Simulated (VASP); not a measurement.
## Which magnetic order does FeGe take?

Wanted: the lowest of several collinear orders of FeGe. The start is a cell from a database of measured crystal structures.

Program: VASP 6.6.1. Level of theory: LDA, DFT+U (Fe d 2 eV), spin-polarised, from parallel moments; plane waves and PAW (Ge_d, Fe), in the first sound run; inputs show where later runs differ. Results are calculated unless marked as measured.

Report form: the programs' logs are mostly left out.

The database entry behind the starting cell differs from later determinations by our own check (about 0.2 % short), so it need not match the best structure at ambient conditions.

## 1. The structure

The structure is cubic, space group P2_13 (No. 198). The conventional cell has a = 4.689 Å, b = 4.689 Å, c = 4.689 Å, α = 90.00°, β = 90.00°, γ = 90.00°. Ge has 7 Fe at 2.38 to 2.64 Å nearest. Nearest to Fe lie 7 Ge at 2.38 to 2.64 Å. Farther neighbours are not listed.

## 2. Magnetic order, start order fm, signs ++++

Each run starts from other signs of the moments at the same geometry and cutoff; gentle mixing helps it keep them. Any wave vector in a name is a fraction of the reciprocal vectors of the first cell as typed.

The input, INCAR:

```
SYSTEM = FeGe
PREC = Normal
ENCUT = 380
EDIFF = 1E-06
NELM = 150
ISMEAR = 0
SIGMA = 0.05
LREAL = .FALSE.
ALGO = Normal
GGA = CA
NBANDS = 58
ISPIN = 2
MAGMOM = 0 0 0 0 3 3 3 3
LDAU = .TRUE.
LDAUTYPE = 2
LDAUL = -1 2
LDAUU = 0 2
LDAUJ = 0 0
LDAUPRINT = 1
LASPH = .TRUE.
LMAXMIX = 4
LORBIT = 11
LWAVE = .FALSE.
LCHARG = .TRUE.
AMIX = 0.2
BMIX = 1E-04
AMIX_MAG = 0.8
BMIX_MAG = 1E-04
```

The input, POSCAR:

```
FeGe
1.0
    4.6890000000      0.0000000000      0.0000000000
    0.0000000000      4.6890000000      0.0000000000
    0.0000000000      0.0000000000      4.6890000000
Ge Fe
4 4
Direct
    0.1580000000      0.3420000000      0.6580000000
    0.3420000000      0.6580000000      0.1580000000
    0.6580000000      0.1580000000      0.3420000000
    0.8420000000      0.8420000000      0.8420000000
    0.8650000000      0.6350000000      0.3650000000
    0.6350000000      0.3650000000      0.8650000000
    0.3650000000      0.8650000000      0.6350000000
    0.1350000000      0.1350000000      0.1350000000
```

The input, KPOINTS:

```
Automatic mesh
0
Gamma
4 4 4
0 0 0
```

The projector-augmented-wave data sets are Ge_d and Fe (LDA family, release 64).

Launch:

```sh
$ mpirun -np 1 vasp_std
```

It took 58 s on 1 MPI rank of AMD EPYC 9R14 (Zen 4), shared host; peak memory 0.14 GiB.

The magnetic state follows from one typed start and may not be the lowest. The k-mesh is coarse for a metal. A U on the itinerant d states of such a compound is hard to justify; it moves the bands at the Fermi level and favours large moments.

Numbers from this step:

- electronic cycles: 19
- electrons: 88
- free energy (TOTEN): -51.1990 eV
- energy at zero smearing: -51.1914 eV
- Fermi energy: 7.958 eV
- moment of the cell, from the last line of the log: 6.763 μB
- metallic: yes

Spin moment in the PAW sphere by atom:

| atom | spin moment in the PAW sphere (μB) |
| --- | --- |
| Ge1 | -0.12 |
| Ge2 | -0.12 |
| Ge3 | -0.12 |
| Ge4 | -0.12 |
| Fe5 | 1.89 |
| Fe6 | 1.89 |
| Fe7 | 1.89 |
| Fe8 | 1.89 |

Force by atom:

| atom | x (eV/Å) | y (eV/Å) | z (eV/Å) | size |
| --- | --- | --- | --- | --- |
| Ge1 | -0.092 | 0.092 | -0.092 | 0.160 |
| Ge2 | 0.092 | -0.092 | -0.092 | 0.160 |
| Ge3 | -0.092 | -0.092 | 0.092 | 0.160 |
| Ge4 | 0.092 | 0.092 | 0.092 | 0.160 |
| Fe5 | 0.062 | -0.062 | 0.062 | 0.108 |
| Fe6 | -0.062 | 0.062 | 0.062 | 0.108 |
| Fe7 | 0.062 | 0.062 | -0.062 | 0.108 |
| Fe8 | -0.062 | -0.062 | -0.062 | 0.108 |

Spin density in the ac plane at fractional y = 0.135, with atoms of Ge and Fe within 0.2 Å of it.

Ten even steps from '0' (0.0 e/Å³) to '9' (2.4 e/Å³), each cell a mean:
```
00000000000000
00000000000000
00000000000000
00000000000000
00000000000000
00000000000000
00000000000000
00000000000000
00000000000000
01100000000000
14520000000000
38951000000000
27840000000000
12310000000000
```
Columns run along a (4.7 Å), rows up along c (4.7 Å). Atoms in or near the plane, at fractional coordinates: Ge at (0.66, 0.34), Fe at (0.13, 0.13).

Valence density in the ac plane at fractional y = 0.135, with atoms of Ge and Fe within 0.2 Å of it. It is the smooth field of the valence electrons, not physical close to the nuclei.

Ten steps, logarithmic in the rise over the least value, from '_' (0 e/Å³) to '@' (15 e/Å³), each cell a mean:
```
..::::....________..........
........________............
..........______........____
....::::....______..________
..::::::......__..__________
__..::::..............______
__............::--==--..____
____....__....==##%%##==..__
__......__..::**@@@@@@**::..
::----::....::**%%@@%%++::..
==****++::....--**##**--::::
**%%%%**--......------::..::
++##%%**--..____..........::
--++**==::________....__....
```
Columns run along a (4.7 Å), rows up along c (4.7 Å). Atoms in or near the plane, at fractional coordinates: Ge at (0.66, 0.34), Fe at (0.13, 0.13).

The largest moment at the end is 1.89 μB, and the moments of the cell sum to 6.76 μB.

## 3. Magnetic order, start order AFM 1, signs ++--

This step: LDA, DFT+U (Fe d 2 eV), spin-polarised, from moments of both signs; plane waves and PAW (Ge_d, Fe) (VASP 6.6.1).

Edit INCAR of step 2 so:

```diff
@@ -12,3 +12,3 @@
 ISPIN = 2
-MAGMOM = 0 0 0 0 3 3 3 3
+MAGMOM = 0 0 0 0 3 3 -3 -3
 LDAU = .TRUE.
```

POSCAR is that of step 2.

KPOINTS is that of step 2.

Launch:

```sh
$ mpirun -np 1 vasp_std
```

The job ended after 2.2 min (1 MPI rank; peak memory 0.21 GiB).

This step gave:

```
electronic cycles       : 20
free energy (TOTEN)     : -51.1765 eV
energy at zero smearing : -51.1751 eV
Fermi energy            : 7.899 eV
```

Spin moment in the PAW sphere by atom:

```
atom  spin moment in the PAW sphere (μB)
 Ge1                                0.01
 Ge2                                0.01
 Ge3                               -0.01
 Ge4                               -0.01
 Fe5                                1.92
 Fe6                                1.92
 Fe7                               -1.92
 Fe8                               -1.92
```

Force by atom:

| atom | x (eV/Å) | y (eV/Å) | z (eV/Å) | size |
| --- | --- | --- | --- | --- |
| Ge1 | 0.115 | -0.002 | 0.108 | 0.158 |
| Ge2 | -0.115 | 0.002 | 0.108 | 0.158 |
| Ge3 | 0.115 | 0.002 | -0.108 | 0.158 |
| Ge4 | -0.115 | -0.002 | -0.108 | 0.158 |
| Fe5 | -0.179 | -0.365 | 0.063 | 0.411 |
| Fe6 | 0.179 | 0.365 | 0.063 | 0.411 |
| Fe7 | -0.179 | 0.365 | -0.063 | 0.411 |
| Fe8 | 0.179 | -0.365 | -0.063 | 0.411 |

Spin density in the ac plane at fractional y = 0.135, with atoms of Ge and Fe within 0.2 Å of it.

Ten even steps from '0' (-2.4 e/Å³) to '9' (0.0 e/Å³), each cell a mean:
```
99999999999999
99999999999999
99999999999999
99999999999999
99999999999999
99999999999999
99999999999999
99999999999999
99999999999999
98899999999999
85479999999999
61058999999999
72159999999999
86689999999999
```
Columns run along a (4.7 Å), rows up along c (4.7 Å). Atoms in or near the plane, at fractional coordinates: Ge at (0.66, 0.34), Fe at (0.13, 0.13).

Valence density in the ac plane at fractional y = 0.135, with atoms of Ge and Fe within 0.2 Å of it. It is the smooth field of the valence electrons, not physical close to the nuclei.

Ten steps, logarithmic in the rise over the least value, from '_' (0 e/Å³) to '@' (15 e/Å³), each cell a mean:
```
..::::....______............
........________............
..........______........____
....::::....______..________
..::::::::....______________
__..::::..............______
__............::--==--..____
____....__....==##%%##==..__
........__..::**@@@@@@**::..
::----::....::**%%@@%%++::..
==****++::....--**##**--::::
**%%%%**--......------::..::
++##%%**--..____..........::
--++**==::________....__....
```
Columns run along a (4.7 Å), rows up along c (4.7 Å). Atoms in or near the plane, at fractional coordinates: Ge at (0.66, 0.34), Fe at (0.13, 0.13).

The largest moment at the end is 1.92 μB, and the moments of the cell sum to 0.00 μB.

## 4. Magnetic order, start order ferri 2, signs +++-

Edit INCAR of step 3 so:

```diff
@@ -12,3 +12,3 @@
 ISPIN = 2
-MAGMOM = 0 0 0 0 3 3 -3 -3
+MAGMOM = 0 0 0 0 3 3 3 -3
 LDAU = .TRUE.
@@ -23,3 +23,3 @@
 LWAVE = .FALSE.
-LCHARG = .TRUE.
+LCHARG = .FALSE.
 AMIX = 0.2
```

POSCAR is that of step 3.

KPOINTS is that of step 3.

Launch:

```sh
$ mpirun -np 1 vasp_std
```

Elapsed: 77 s, on 1 MPI rank; peak memory 0.15 GiB.

The largest moment at the end is 1.96 μB, and the moments of the cell sum to 3.67 μB.

## 5. Side by side

Times are for 1 MPI rank of AMD EPYC 9R14 (Zen 4), shared host. Results by setting:

```
no.  start order  energy at zero smearing less the lowest (eV)  moment of the cell, from the last line of the log (μB)     time  memory (GiB)
  1           fm                                       0.05966                                                   6.763     58 s          0.14
  2        afm 1                                       0.07599                                                       0  2.2 min          0.21
  3      ferri 2                                             0                                                   3.670     77 s          0.15
```

## 6. No spin polarisation

This step: LDA, DFT+U (Fe d 2 eV), no spin polarisation; plane waves and PAW (Ge_d, Fe) (VASP 6.6.1).

A run without spin shows what magnetism as such gains.

Edit INCAR of step 4 so:

```diff
@@ -10,5 +10,3 @@
 GGA = CA
-NBANDS = 58
-ISPIN = 2
-MAGMOM = 0 0 0 0 3 3 3 -3
+NBANDS = 54
 LDAU = .TRUE.
```

POSCAR is that of step 4.

KPOINTS is that of step 4.

Launch:

```sh
$ mpirun -np 1 vasp_std
```

The job ended after 24 s (1 MPI rank; peak memory 0.11 GiB).

This run has no spin polarisation, although Fe can carry a moment. The gap is read on the k-mesh alone, so it is an upper bound where the band edges lie off the mesh.

A gap read on the k-mesh alone can miss the band edges.

This step gave:

```yaml
electronic_cycles: 16
free_energy_toten: -50.6009 eV
energy_at_zero_smearing: -50.6008 eV
fermi_energy: 7.575 eV
metallic: no
gap_on_the_k_mesh: 0.1959 eV
least_direct_gap_on_the_k_mesh: 0.2565 eV
```

Force by atom:

```csv
atom,x (eV/Å),y (eV/Å),z (eV/Å),size
Ge1,0.299,-0.299,0.299,0.518
Ge2,-0.299,0.299,0.299,0.518
Ge3,0.299,0.299,-0.299,0.518
Ge4,-0.299,-0.299,-0.299,0.518
Fe5,0.212,-0.212,0.212,0.367
Fe6,-0.212,0.212,0.212,0.367
Fe7,0.212,0.212,-0.212,0.367
Fe8,-0.212,-0.212,-0.212,0.367
```

Energy at zero smearing: -50.60079 eV.

## 7. Summary

This step: collinear magnetic orders, LDA, DFT+U (Fe d 2 eV); plane waves and PAW (VASP 6.6.1).

Derived from the runs above.

Numbers from this step:

| Item | Value |
| --- | --- |
| mean moment in the lowest run | 1.917 μB |
| nearest-neighbour exchange | -0.3620 meV |

Orders, by row:

```csv
order,signs,energy above the lowest (meV/magnetic atom),total moment (μB),mean moment on carriers (μB),gap on the mesh (eV),"signs at the end, of the atoms given a moment"
fm,++++,14.91,6.763,1.886,0,++++
afm 1,++--,19,0,1.921,0,++--
ferri 2,+++-,0,3.67,1.917,0,+++-
nm,,162.6,0,0,0.1959,-
```

E = E0 - sum over pairs, each once, of J e_i.e_j with unit vectors; J > 0 favours parallel moments; fitted to the orders that kept their signs. Exchange, by row:

```csv
pair,distance in the start cell (Å),J (meV)
Fe-Fe,2.87,-0.362
```

## 8. Magnetic order, bad settings

This step: LDA, DFT+U (Fe d 2 eV), spin-polarised, from parallel moments; plane waves and PAW (Ge_d, Fe) (VASP 6.6.1).

As a lesson, the run is repeated with a fault in its input.

The input, INCAR:

```
SYSTEM = FeGe
PREC = Normal
ENCUT = 380
EDIFF = 1E-05
NELM = 92
ISMEAR = 0
SIGMA = 0.05
LREAL = .FALSE.
ALGO = Fast
GGA = CA
NBANDS = 65
ISPIN = 2
MAGMOM = 1.0 1.0 1.0 1.0 1.0 1.0 1.0
LDAU = .TRUE.
LDAUTYPE = 2
LDAUL = -1 2
LDAUU = 0 2
LDAUJ = 0 0
LDAUPRINT = 1
LASPH = .TRUE.
LMAXMIX = 4
LORBIT = 11
LWAVE = .FALSE.
LCHARG = .FALSE.
```

POSCAR is that of step 6.

KPOINTS is that of step 6.

Launch:

```sh
$ mpirun -np 1 vasp_std
```

The job ended after 1 s (1 MPI rank).

The run ended with an error.

VASP's message: “ERROR: You have set 7 value(s) for MAGMOM; however for spin-polarized calculations (ISPIN=2), MAGMOM has to be a list of”. No number of this run is used.

The fault in the input: wrong count of starting moments (MAGMOM = "1.0 1.0 1.0 1.0 1.0 1.0 1.0"). MAGMOM needs one number an atom.

## 9. Outcome

| Property | Result |
| --- | --- |
| mean moment in the lowest run | 1.92 μB |
| nearest-neighbour exchange | -0.362 meV |

What this shows: The lowest run started as ferri 2 and holds 1.92 μB on average over the atoms that were given a moment; the next state, from fm, lies 14.9 meV a magnetic atom higher. It ends with the signs +++- and a net moment of 3.67 μB a cell: opposed moments that don't cancel. The cell was not relaxed for each state; their pressures run from -9.5 to -8.7 GPa, which can move the order. The fit leaves 8.14 meV a magnetic atom unexplained; farther shells are lumped into these constants. On this k mesh the moments and energy differences of a metal are not converged, and no denser mesh was tried, so the order found is tentative. Only these collinear orders were tried, and their comparison leaves spin-orbit coupling out.

[Lines on the potential files, build, host, timing and source positions are cut from VASP's logs without a mark.]

[Logs are printed without paths, hosts, clocks, repeated set-up lines and the standing remarks that a program may print on its own settings, such as how far it seeks lower states.]

[Hosts, paths, dates, database ids (printed as entryN), source tags and the programs' standing remarks are cut or masked in the printed files.]

[Runs that stopped without an error message from VASP are left out.]

[In band tables of VASP the shares of atoms and orbitals are scaled to a sum of 1 inside the atoms' spheres.]
